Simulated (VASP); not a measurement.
Here is the system:

```yaml
crystal:
  lattice:
    - [0.00000, 2.07058, 2.07058]
    - [2.07058, 0.00000, 2.07058]
    - [2.07058, 2.07058, 0.00000]
  atoms:
    - { symbol: Ag, position: [0.00000, 0.00000, 0.00000] }
```

The numbers are results of PBE GGA, VASP's PBE PAW potentials (set 64) (plane waves; VASP), not measurements. Run with 530 eV cut-off, 14×14×14 Γ-centred mesh, first-order Methfessel-Paxton smearing of 0.10 eV, potentials Ag.

Finite-difference elastic constants of metals are sensitive to mesh and smearing; shear constants can be off by tens of GPa.

Question: Give the elastic stiffness tensor with the ions relaxed (GPa, in the frame of the cell).

Answer: 
```tsv
	xx	yy	zz	yz	xz	xy
xx	110	79.7	79.7	0.0	0.0	0.0
yy	79.7	110	79.7	0.0	0.0	0.0
zz	79.7	79.7	110	0.0	0.0	0.0
yz	0.0	0.0	0.0	31.8	0.0	0.0
xz	0.0	0.0	0.0	0.0	31.8	0.0
xy	0.0	0.0	0.0	0.0	0.0	31.8
```

Question: Predict the Hill bulk modulus, Hill shear modulus, Young's modulus, Poisson's ratio.

Answer: 
```json
{
  "hill_bulk_modulus": "89.7 GPa",
  "hill_shear_modulus": "23.6 GPa",
  "Young's modulus": "65.0 GPa",
  "Poisson's ratio": "0.379"
}
```

Measured: C11 131 GPa at 0 K (computed value off by -16.4 %), C12 97.3 GPa at 0 K (computed value off by -18.1 %), C44 51.1 GPa at 0 K (computed value off by -37.8 %), as given by Changle Li et al., Scripta Materialia (2021), arXiv:2102.01972 [low-temperature values given for 0 K; zero-point effects included]. The computed C44 comes from a single mesh and smearing and lies below what converged PBE calculations usually give, so its miss, and the low shear and Young's moduli, shouldn't be put down to PBE alone.

The compound is Ag in the fcc structure. It was relaxed first.
